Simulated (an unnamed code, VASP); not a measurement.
## CuH8C6N2Cl2 (C2/m) in two plane-wave programs

Aim: how closely do two programs agree when they are given the same cell, functional and k mesh? Of the first pair: The structure shown is the start of the unnamed-code relaxation below; VASP solves that cell, so the two are compared at the walk's first step.

Calculated with the unnamed code; plane waves, with VASP 6.6.1 beside it; LDA.

## (1) Starting point

The cell holds 152 atoms: 8 Cu, 64 H, 48 C, 16 N and 16 Cl. Cell: a = 11.789 Å, b = 12.965 Å, c = 9.075 Å, α = 90.1°, β = 106.8°, γ = 90.3°. It derives from CuH8C6N2Cl2 (C2/m), repeated 1×2×1. As first built, before any earlier steps moved the atoms or strained the cell (in the runner's words): CuH8C6N2Cl2, space group C2/m, measured structure (Crystallography Open Database), 1 x 2 x 1 conventional cells; every coordinate displaced by a Gaussian of 0.02 A; bonds to H set to neutron lengths (C-H 1.089, N-H 1.015, O-H 0.983, B-H 1.19 A) where the measured ones are shorter.

## (2) the unnamed code: relaxation, LDA

The unnamed code runs on its default PAW (the set named soft_2) files.

The two programs are compared at the cell with which this relaxation starts, whose forces are those of its first step.

input.yaml

```yaml
crystal:
  lattice:
    - [11.78849, -0.03178, -0.14118]
    - [-0.03423, 12.96511, -0.02696]
    - [-2.52596, -0.01143, 8.71628]
  atoms:
    - { symbol: Cu, position: [0.952, 0.25094, 0.65718] }
    - { symbol: Cu, position: [0.04429, 0.2521, 0.34301] }
    - { symbol: Cu, position: [0.45591, 0.99768, 0.65648] }
    - { symbol: Cu, position: [0.54825, 0.99875, 0.34252] }
    - { symbol: H, position: [0.82502, 0.40864, 0.46302] }
    - { symbol: H, position: [0.17464, 0.41061, 0.53257] }
    - { symbol: H, position: [0.32958, 0.15385, 0.46265] }
    - { symbol: H, position: [0.67536, 0.15718, 0.53372] }
    - { symbol: H, position: [0.1707, 0.09591, 0.537] }
    - { symbol: H, position: [0.82484, 0.0925, 0.46619] }
    - { symbol: H, position: [0.67427, 0.34098, 0.53622] }
    - { symbol: H, position: [0.32815, 0.33827, 0.46318] }
    - { symbol: H, position: [0.5499, 0.07107, 0.92621] }
    - { symbol: H, position: [0.40324, 0.06086, 0.11422] }
    - { symbol: H, position: [0.05039, 0.32434, 0.92577] }
    - { symbol: H, position: [0.90497, 0.31493, 0.10787] }
    - { symbol: H, position: [0.43647, 0.42917, 0.08435] }
    - { symbol: H, position: [0.54919, 0.42517, 0.92626] }
    - { symbol: H, position: [0.94928, 0.18004, 0.07616] }
    - { symbol: H, position: [0.09782, 0.1889, 0.88495] }
    - { symbol: H, position: [0.62702, 0.17904, 0.01014] }
    - { symbol: H, position: [0.3995, 0.16164, 0.98938] }
    - { symbol: H, position: [0.11962, 0.43609, 0.00952] }
    - { symbol: H, position: [0.89408, 0.42037, 0.98918] }
    - { symbol: H, position: [0.37977, 0.31616, 0.99125] }
    - { symbol: H, position: [0.62843, 0.31864, 0.00903] }
    - { symbol: H, position: [0.87677, 0.07133, 0.98809] }
    - { symbol: H, position: [0.10046, 0.08865, 0.01035] }
    - { symbol: H, position: [0.67267, 0.11146, 0.87427] }
    - { symbol: H, position: [0.30458, 0.16041, 0.10184] }
    - { symbol: H, position: [0.17407, 0.37005, 0.88002] }
    - { symbol: H, position: [0.80276, 0.41013, 0.10534] }
    - { symbol: H, position: [0.31648, 0.36901, 0.12224] }
    - { symbol: H, position: [0.67138, 0.38723, 0.87178] }
    - { symbol: H, position: [0.82573, 0.13517, 0.12249] }
    - { symbol: H, position: [0.19584, 0.08872, 0.89851] }
    - { symbol: C, position: [0.52317, 0.19531, 0.78255] }
    - { symbol: C, position: [0.47467, 0.19582, 0.22086] }
    - { symbol: C, position: [0.02156, 0.44809, 0.78027] }
    - { symbol: C, position: [0.97257, 0.44915, 0.22117] }
    - { symbol: C, position: [0.47593, 0.30109, 0.22074] }
    - { symbol: C, position: [0.52281, 0.30052, 0.78248] }
    - { symbol: C, position: [0.97718, 0.05436, 0.21711] }
    - { symbol: C, position: [0.02568, 0.05396, 0.77895] }
    - { symbol: C, position: [0.88232, 0.4494, 0.55668] }
    - { symbol: C, position: [0.11652, 0.45102, 0.44028] }
    - { symbol: C, position: [0.38534, 0.19536, 0.55677] }
    - { symbol: C, position: [0.6176, 0.19763, 0.44115] }
    - { symbol: C, position: [0.11492, 0.05438, 0.44294] }
    - { symbol: C, position: [0.88262, 0.05208, 0.55877] }
    - { symbol: C, position: [0.6172, 0.3002, 0.4424] }
    - { symbol: C, position: [0.38469, 0.29797, 0.55709] }
    - { symbol: C, position: [0.5968, 0.13726, 0.90546] }
    - { symbol: C, position: [0.39241, 0.14164, 0.10015] }
    - { symbol: C, position: [0.09477, 0.39229, 0.90602] }
    - { symbol: C, position: [0.89063, 0.39553, 0.09959] }
    - { symbol: C, position: [0.39882, 0.35641, 0.0978] }
    - { symbol: C, position: [0.59662, 0.35995, 0.90477] }
    - { symbol: C, position: [0.90369, 0.11225, 0.09387] }
    - { symbol: C, position: [0.10805, 0.1081, 0.8996] }
    - { symbol: "N", position: [0.95188, 0.39836, 0.66664] }
    - { symbol: "N", position: [0.04319, 0.39963, 0.33285] }
    - { symbol: "N", position: [0.45568, 0.14527, 0.6668] }
    - { symbol: "N", position: [0.54521, 0.1463, 0.33284] }
    - { symbol: "N", position: [0.04469, 0.10444, 0.33276] }
    - { symbol: "N", position: [0.9551, 0.10345, 0.66697] }
    - { symbol: "N", position: [0.5455, 0.35102, 0.33424] }
    - { symbol: "N", position: [0.45475, 0.34934, 0.66707] }
    - { symbol: Cl, position: [0.86449, 0.25003, 0.3729] }
    - { symbol: Cl, position: [0.13162, 0.25393, 0.62578] }
    - { symbol: Cl, position: [0.36863, 0.99585, 0.37393] }
    - { symbol: Cl, position: [0.63586, 0.99951, 0.62668] }
    - { symbol: Cl, position: [0.81552, 0.24943, 0.77308] }
    - { symbol: Cl, position: [0.18085, 0.25299, 0.22727] }
    - { symbol: Cl, position: [0.31956, 0.99695, 0.7726] }
    - { symbol: Cl, position: [0.68471, 0.00018, 0.22661] }
    - { symbol: Cu, position: [0.95588, 0.75087, 0.65458] }
    - { symbol: Cu, position: [0.04611, 0.7525, 0.34324] }
    - { symbol: Cu, position: [0.45398, 0.49727, 0.65687] }
    - { symbol: Cu, position: [0.54425, 0.49883, 0.34556] }
    - { symbol: H, position: [0.82586, 0.90872, 0.46389] }
    - { symbol: H, position: [0.17195, 0.9115, 0.53677] }
    - { symbol: H, position: [0.32504, 0.65511, 0.46657] }
    - { symbol: H, position: [0.67237, 0.65685, 0.53668] }
    - { symbol: H, position: [0.17509, 0.59452, 0.53337] }
    - { symbol: H, position: [0.82776, 0.59283, 0.46338] }
    - { symbol: H, position: [0.6753, 0.84105, 0.53677] }
    - { symbol: H, position: [0.3255, 0.83903, 0.46683] }
    - { symbol: H, position: [0.58988, 0.56203, 0.89399] }
    - { symbol: H, position: [0.39155, 0.56284, 0.1257] }
    - { symbol: H, position: [0.06489, 0.82023, 0.91465] }
    - { symbol: H, position: [0.9513, 0.82574, 0.07127] }
    - { symbol: H, position: [0.45, 0.92504, 0.07377] }
    - { symbol: H, position: [0.59347, 0.93507, 0.8929] }
    - { symbol: H, position: [0.91112, 0.68793, 0.10537] }
    - { symbol: H, position: [0.10979, 0.68651, 0.87343] }
    - { symbol: H, position: [0.60649, 0.66959, 0.01084] }
    - { symbol: H, position: [0.40855, 0.65175, 0.99254] }
    - { symbol: H, position: [0.1196, 0.93339, 0.00891] }
    - { symbol: H, position: [0.8689, 0.93167, 0.9923] }
    - { symbol: H, position: [0.38003, 0.81344, 0.99057] }
    - { symbol: H, position: [0.60664, 0.82884, 0.01055] }
    - { symbol: H, position: [0.89259, 0.57991, 0.98917] }
    - { symbol: H, position: [0.09049, 0.599, 0.00708] }
    - { symbol: H, position: [0.69531, 0.6547, 0.8923] }
    - { symbol: H, position: [0.30447, 0.67106, 0.08937] }
    - { symbol: H, position: [0.18452, 0.88215, 0.87852] }
    - { symbol: H, position: [0.83014, 0.86039, 0.13036] }
    - { symbol: H, position: [0.32636, 0.88006, 0.12031] }
    - { symbol: H, position: [0.69688, 0.84126, 0.89334] }
    - { symbol: H, position: [0.8049, 0.59632, 0.10874] }
    - { symbol: H, position: [0.19546, 0.57753, 0.91232] }
    - { symbol: C, position: [0.52653, 0.69549, 0.77867] }
    - { symbol: C, position: [0.47403, 0.6964, 0.22197] }
    - { symbol: C, position: [0.02438, 0.9487, 0.77916] }
    - { symbol: C, position: [0.97721, 0.94915, 0.21751] }
    - { symbol: C, position: [0.4786, 0.80153, 0.21965] }
    - { symbol: C, position: [0.52734, 0.8008, 0.77856] }
    - { symbol: C, position: [0.97351, 0.55445, 0.22124] }
    - { symbol: C, position: [0.02611, 0.55323, 0.77803] }
    - { symbol: C, position: [0.88299, 0.94952, 0.55764] }
    - { symbol: C, position: [0.11544, 0.95176, 0.44282] }
    - { symbol: C, position: [0.38308, 0.69614, 0.55923] }
    - { symbol: C, position: [0.61567, 0.69771, 0.4436] }
    - { symbol: C, position: [0.11704, 0.55358, 0.4406] }
    - { symbol: C, position: [0.88449, 0.55197, 0.55642] }
    - { symbol: C, position: [0.6179, 0.80028, 0.4432] }
    - { symbol: C, position: [0.38358, 0.7987, 0.55927] }
    - { symbol: C, position: [0.60747, 0.64238, 0.90037] }
    - { symbol: C, position: [0.39144, 0.64266, 0.10091] }
    - { symbol: C, position: [0.10166, 0.89354, 0.90212] }
    - { symbol: C, position: [0.9032, 0.88971, 0.09546] }
    - { symbol: C, position: [0.40537, 0.85735, 0.09395] }
    - { symbol: C, position: [0.60904, 0.8546, 0.90015] }
    - { symbol: C, position: [0.89263, 0.60774, 0.09971] }
    - { symbol: C, position: [0.1087, 0.6069, 0.89919] }
    - { symbol: "N", position: [0.95471, 0.89872, 0.66582] }
    - { symbol: "N", position: [0.04526, 0.90037, 0.33298] }
    - { symbol: "N", position: [0.45546, 0.64529, 0.6669] }
    - { symbol: "N", position: [0.54235, 0.64674, 0.33571] }
    - { symbol: "N", position: [0.04466, 0.60455, 0.33308] }
    - { symbol: "N", position: [0.95776, 0.60292, 0.66437] }
    - { symbol: "N", position: [0.54834, 0.85129, 0.33321] }
    - { symbol: "N", position: [0.45682, 0.85019, 0.66667] }
    - { symbol: Cl, position: [0.86623, 0.75112, 0.37369] }
    - { symbol: Cl, position: [0.13539, 0.75333, 0.62377] }
    - { symbol: Cl, position: [0.36467, 0.49641, 0.37613] }
    - { symbol: Cl, position: [0.63378, 0.4985, 0.62655] }
    - { symbol: Cl, position: [0.8216, 0.74789, 0.77326] }
    - { symbol: Cl, position: [0.18113, 0.75367, 0.22543] }
    - { symbol: Cl, position: [0.31861, 0.49622, 0.77407] }
    - { symbol: Cl, position: [0.67855, 0.50194, 0.22692] }
kpoints:
  mp_grid: { grid: [1, 1, 2] }
hamiltonian:
  xc: lda
scf:
  occupations: { method: gaussian, width: 0.05 }
output:
  forces: true
  eigenvalues: true
  stress: true
relax:
  f_tol: 0.05
  max_steps: 70
```

The run is started by

```bash
$ dft run input.yaml --threads 4 --pin off --max-ram 15872MiB --backend cpu --events-out ev --progress --plain --runs-dir out
```

Numbers of over 12 decimals in the logs are rounded to 6 here.

Output:

```text
Warning: output.stress: scf.convergence.dr2_threshold = 1e-7 eV (the SCF's general default) is looser than the 1.08e-8 eV advised for a printed stress (1e-10 eV for each atom of the cell: 152, of which 108 are counted). What an SCF threshold leaves in a stress goes as its square root, and in the free energy as the threshold itself, and one threshold admits the most on a small cell: [figures from the program's tests c [...]
Engine: dft, aarch64-unknown-linux-gnu
Pseudopotentials: kind: paw
Pseudopotential: Cu, paw, valence charge 19, recommended cutoff 420 eV (normal), Cu.paw
Pseudopotential: H, paw, valence charge 1, recommended cutoff 420 eV (normal), H.paw
Pseudopotential: C, paw, valence charge 4, recommended cutoff 420 eV (normal), C.paw
Pseudopotential: N, paw, valence charge 5, recommended cutoff 420 eV (normal), N.paw
Pseudopotential: Cl, paw, valence charge 7, recommended cutoff 420 eV (normal), Cl.paw
Functional definition: SPW92
  exchange = slater_x
  correlation = pw_c
Crystal: 152 atoms, lattice volume = 1327.549 Å³
Basis set: ecut = 420 eV, 25955 PW (Γ)
Bands: 452, of which v1, the nominal top of the filled ones, is band 300 counted from 1 (299 counted from 0)
Symmetry: 1 space group operations
Space group: P1 (ITA 1), of the structure as read, at distance tolerance 1.1e-4 Å
k-points: 2
Non-local potential: Cu, projectors of the file, l = 0: 3, l = 1: 2, l = 2: 3, l = 3: 1
Non-local potential: H, projectors of the file, l = 0: 2, l = 1: 1
Non-local potential: C, projectors of the file, l = 0: 2, l = 1: 2, l = 2: 1
Non-local potential: N, projectors of the file, l = 0: 2, l = 1: 2, l = 2: 1
Non-local potential: Cl, projectors of the file, l = 0: 2, l = 1: 2, l = 2: 2
PAW form: soft (Blöchl's): semilocal exchange-correlation on the pseudo side does not see the compensation charge
PAW frozen core: Cu, regenerated for the run's functional, and the local potential with it (the file was generated under x = pbe(κ = 0.804, μ = 0.219515), c = pbe(β = 0.066725))
PAW frozen core: C, regenerated for the run's functional, and the local potential with it (the file was generated under x = pbe(κ = 0.804, μ = 0.219515), c = pbe(β = 0.066725))
PAW frozen core: N, regenerated for the run's functional, and the local potential with it (the file was generated under x = pbe(κ = 0.804, μ = 0.219515), c = pbe(β = 0.066725))
PAW frozen core: Cl, regenerated for the run's functional, and the local potential with it (the file was generated under x = pbe(κ = 0.804, μ = 0.219515), c = pbe(β = 0.066725))
PAW one-centre angular grid: Cu, 590 points (default); XC on 64 Gauss nodes
PAW one-centre angular grid: H, 110 points (default); XC on 64 Gauss nodes
PAW one-centre angular grid: C, 110 points (default); XC on 64 Gauss nodes
PAW one-centre angular grid: N, 110 points (default); XC on 64 Gauss nodes
PAW one-centre angular grid: Cl, 110 points (default); XC on 64 Gauss nodes
Initial density: superposition of atomic densities (neutral atoms: chi_scale 0, normalization atom), corrected by the library's trained network
Initial wavefunctions: pseudopotential atomic-orbital guess
Functional: x = slater, c = lda
SCF iter   1: F=—  HF=-87808.344666 eV  |F-HF|=—  |Δ(HF+E_count)|=         —  Δρ=1.46e-2  dr2=2.25e0  ethr=1.77e-3  ⟨swp⟩=5.0  Hψ=3624  notcnv=0  defer=211
preconditioner: auto → LDOS  [metal: Δε(μ)=0.018 eV  Ē_g=14.850 eV  σ=0.050 eV  W_gap=0.20  n_scr=310 (ndim 8)  ℏωp=23.6 eV  f_vac=0.061  D(μ)=62.71/eV (n_scr^D=560)  β→1.0]
SCF iter   2: F=—  HF=-87807.989145 eV  |F-HF|=—  |Δ(HF+E_count)|=   3.56e-1  Δρ=6.44e-3  dr2=5.03e-1  ethr=3.75e-4  ⟨swp⟩=2.0  Hψ=1403  notcnv=0  defer=282
SCF iter   3: F=—  HF=-87807.940851 eV  |F-HF|=—  |Δ(HF+E_count)|=   4.83e-2  Δρ=7.71e-3  dr2=5.90e-1  ethr=8.39e-5  ⟨swp⟩=2.0  Hψ=1244  notcnv=0  defer=282
[...]
- { symbol: C, position: [0.116839, 0.446150, 0.444480] }
    - { symbol: C, position: [0.383938, 0.196790, 0.554307] }
    - { symbol: C, position: [0.622484, 0.199214, 0.439660] }
    - { symbol: C, position: [0.116296, 0.052910, 0.445549] }
    - { symbol: C, position: [0.877779, 0.050541, 0.560234] }
    - { symbol: C, position: [0.617490, 0.304519, 0.445405] }
    - { symbol: C, position: [0.377799, 0.302036, 0.558296] }
    - { symbol: C, position: [0.599466, 0.136835, 0.918153] }
    - { symbol: C, position: [0.390668, 0.141958, 0.085305] }
    - { symbol: C, position: [0.086536, 0.384004, 0.924700] }
    - { symbol: C, position: [0.882973, 0.387580, 0.092672] }
    - { symbol: C, position: [0.385799, 0.362388, 0.093080] }
    - { symbol: C, position: [0.588442, 0.367275, 0.924404] }
    - { symbol: C, position: [0.900935, 0.112910, 0.081597] }
    - { symbol: C, position: [0.109679, 0.107829, 0.914494] }
    - { symbol: N, position: [0.947311, 0.394793, 0.673567] }
    - { symbol: N, position: [0.039781, 0.394277, 0.334059] }
    - { symbol: N, position: [0.459360, 0.146882, 0.667325] }
    - { symbol: N, position: [0.549755, 0.147247, 0.324873] }
    - { symbol: N, position: [0.040967, 0.102837, 0.332460] }
    - { symbol: N, position: [0.950547, 0.102517, 0.674968] }
    - { symbol: N, position: [0.540770, 0.355775, 0.335321] }
    - { symbol: N, position: [0.447716, 0.354345, 0.674796] }
    - { symbol: Cl, position: [0.850571, 0.247467, 0.366343] }
    - { symbol: Cl, position: [0.135967, 0.250629, 0.641108] }
    - { symbol: Cl, position: [0.364304, 0.999100, 0.358660] }
    - { symbol: Cl, position: [0.649687, 1.002197, 0.633347] }
    - { symbol: Cl, position: [0.799548, 0.249766, 0.778897] }
    - { symbol: Cl, position: [0.184701, 0.248263, 0.229691] }
    - { symbol: Cl, position: [0.315609, 1.001519, 0.770117] }
    - { symbol: Cl, position: [0.700765, -2.4576199153486186e-5, 0.220939] }
    - { symbol: Cu, position: [0.960219, 0.748077, 0.654059] }
    - { symbol: Cu, position: [0.053356, 0.749206, 0.333932] }
    - { symbol: Cu, position: [0.446679, 0.500521, 0.665964] }
    - { symbol: Cu, position: [0.539843, 0.501664, 0.345885] }
    - { symbol: H, position: [0.826191, 0.903015, 0.455720] }
    - { symbol: H, position: [0.181469, 0.905910, 0.537835] }
    - { symbol: H, position: [0.318176, 0.655732, 0.464392] }
    - { symbol: H, position: [0.671285, 0.655419, 0.544859] }
    - { symbol: H, position: [0.181849, 0.594016, 0.535573] }
    - { symbol: H, position: [0.828822, 0.594242, 0.454886] }
    - { symbol: H, position: [0.681413, 0.846105, 0.539357] }
    - { symbol: H, position: [0.326687, 0.845344, 0.457003] }
    - { symbol: H, position: [0.585756, 0.561161, 0.916975] }
    - { symbol: H, position: [0.337207, 0.588756, 0.129908] }
    - { symbol: H, position: [0.087897, 0.806620, 0.910121] }
    - { symbol: H, position: [0.967303, 0.820323, 0.051676] }
    - { symbol: H, position: [0.469465, 0.929427, 0.054912] }
    - { symbol: H, position: [0.595772, 0.944183, 0.907844] }
    - { symbol: H, position: [0.914179, 0.688604, 0.083046] }
    - { symbol: H, position: [0.163089, 0.660580, 0.870443] }
    - { symbol: H, position: [0.617140, 0.677238, 0.028409] }
    - { symbol: H, position: [0.451269, 0.583496, 1.037281] }
    - { symbol: H, position: [0.127463, 0.921555, 0.021711] }
    - { symbol: H, position: [0.876655, 0.926438, 0.969145] }
    - { symbol: H, position: [0.382494, 0.821229, 0.967858] }
    - { symbol: H, position: [0.626578, 0.830683, 0.022448] }
    - { symbol: H, position: [0.882812, 0.572552, 0.971558] }
    - { symbol: H, position: [0.048157, 0.666918, -0.038503] }
    - { symbol: H, position: [0.697303, 0.647971, 0.895426] }
    - { symbol: H, position: [0.343700, 0.682906, -0.010247] }
    - { symbol: H, position: [0.201435, 0.889038, 0.883133] }
    - { symbol: H, position: [0.836627, 0.846693, 0.106615] }
    - { symbol: H, position: [0.336082, 0.899205, 0.102087] }
    - { symbol: H, position: [0.704620, 0.855668, 0.885776] }
    - { symbol: H, position: [0.802714, 0.601712, 0.104645] }
    - { symbol: H, position: [0.155258, 0.567205, 1.011030] }
    - { symbol: C, position: [0.525638, 0.697953, 0.789476] }
    - { symbol: C, position: [0.473838, 0.697131, 0.210767] }
    - { symbol: C, position: [0.029644, 0.944197, 0.785028] }
    - { symbol: C, position: [0.981378, 0.944622, 0.205187] }
    - { symbol: C, position: [0.481753, 0.804783, 0.206248] }
    - { symbol: C, position: [0.530674, 0.805737, 0.785345] }
    - { symbol: C, position: [0.974427, 0.551796, 0.210441] }
    - { symbol: C, position: [0.026072, 0.552630, 0.789173] }
    - { symbol: C, position: [0.882699, 0.945229, 0.554599] }
[...]
- { symbol: C, position: [0.608908, 0.642875, 0.914656] }
    - { symbol: C, position: [0.397354, 0.636221, 0.084527] }
    - { symbol: C, position: [0.114527, 0.887470, 0.906877] }
    - { symbol: C, position: [0.911720, 0.882440, 0.075476] }
    - { symbol: C, position: [0.413712, 0.865748, 0.075091] }
    - { symbol: C, position: [0.617177, 0.862185, 0.907133] }
    - { symbol: C, position: [0.891082, 0.606877, 0.085341] }
    - { symbol: C, position: [0.102289, 0.613665, 0.915467] }
    - { symbol: N, position: [0.959408, 0.893974, 0.664703] }
    - { symbol: N, position: [0.052362, 0.895364, 0.325149] }
    - { symbol: N, position: [0.450446, 0.646809, 0.674447] }
    - { symbol: N, position: [0.539705, 0.647421, 0.334078] }
    - { symbol: N, position: [0.049591, 0.602934, 0.325506] }
    - { symbol: N, position: [0.960246, 0.602308, 0.665797] }
    - { symbol: N, position: [0.552942, 0.854930, 0.326220] }
    - { symbol: N, position: [0.460425, 0.855454, 0.665718] }
    - { symbol: Cl, position: [0.863843, 0.749119, 0.358872] }
    - { symbol: Cl, position: [0.149633, 0.750117, 0.631252] }
    - { symbol: Cl, position: [0.350461, 0.499558, 0.368866] }
    - { symbol: Cl, position: [0.636233, 0.500637, 0.641100] }
    - { symbol: Cl, position: [0.816368, 0.745847, 0.769900] }
    - { symbol: Cl, position: [0.200203, 0.750551, 0.220631] }
    - { symbol: Cl, position: [0.299838, 0.499182, 0.779319] }
    - { symbol: Cl, position: [0.683658, 0.503899, 0.229989] }
```

Elapsed: 15 min, on 4 threads of Arm Neoverse V2, shared host; peak memory 5.4 GiB.

(Part 1 of 2 ends here.)

[Lines on the potential files, build, host, timing and source positions are cut from VASP's logs without a mark.]

[Logs are printed without paths, hosts, clocks, repeated set-up lines and the standing remarks that a program may print on its own settings, such as how far it seeks lower states.]

[Hosts, paths, dates, database ids (printed as entryN), source tags and the programs' standing remarks are cut or masked in the printed files.]

[VASP runs that did not converge can be left out without a line of their own.]
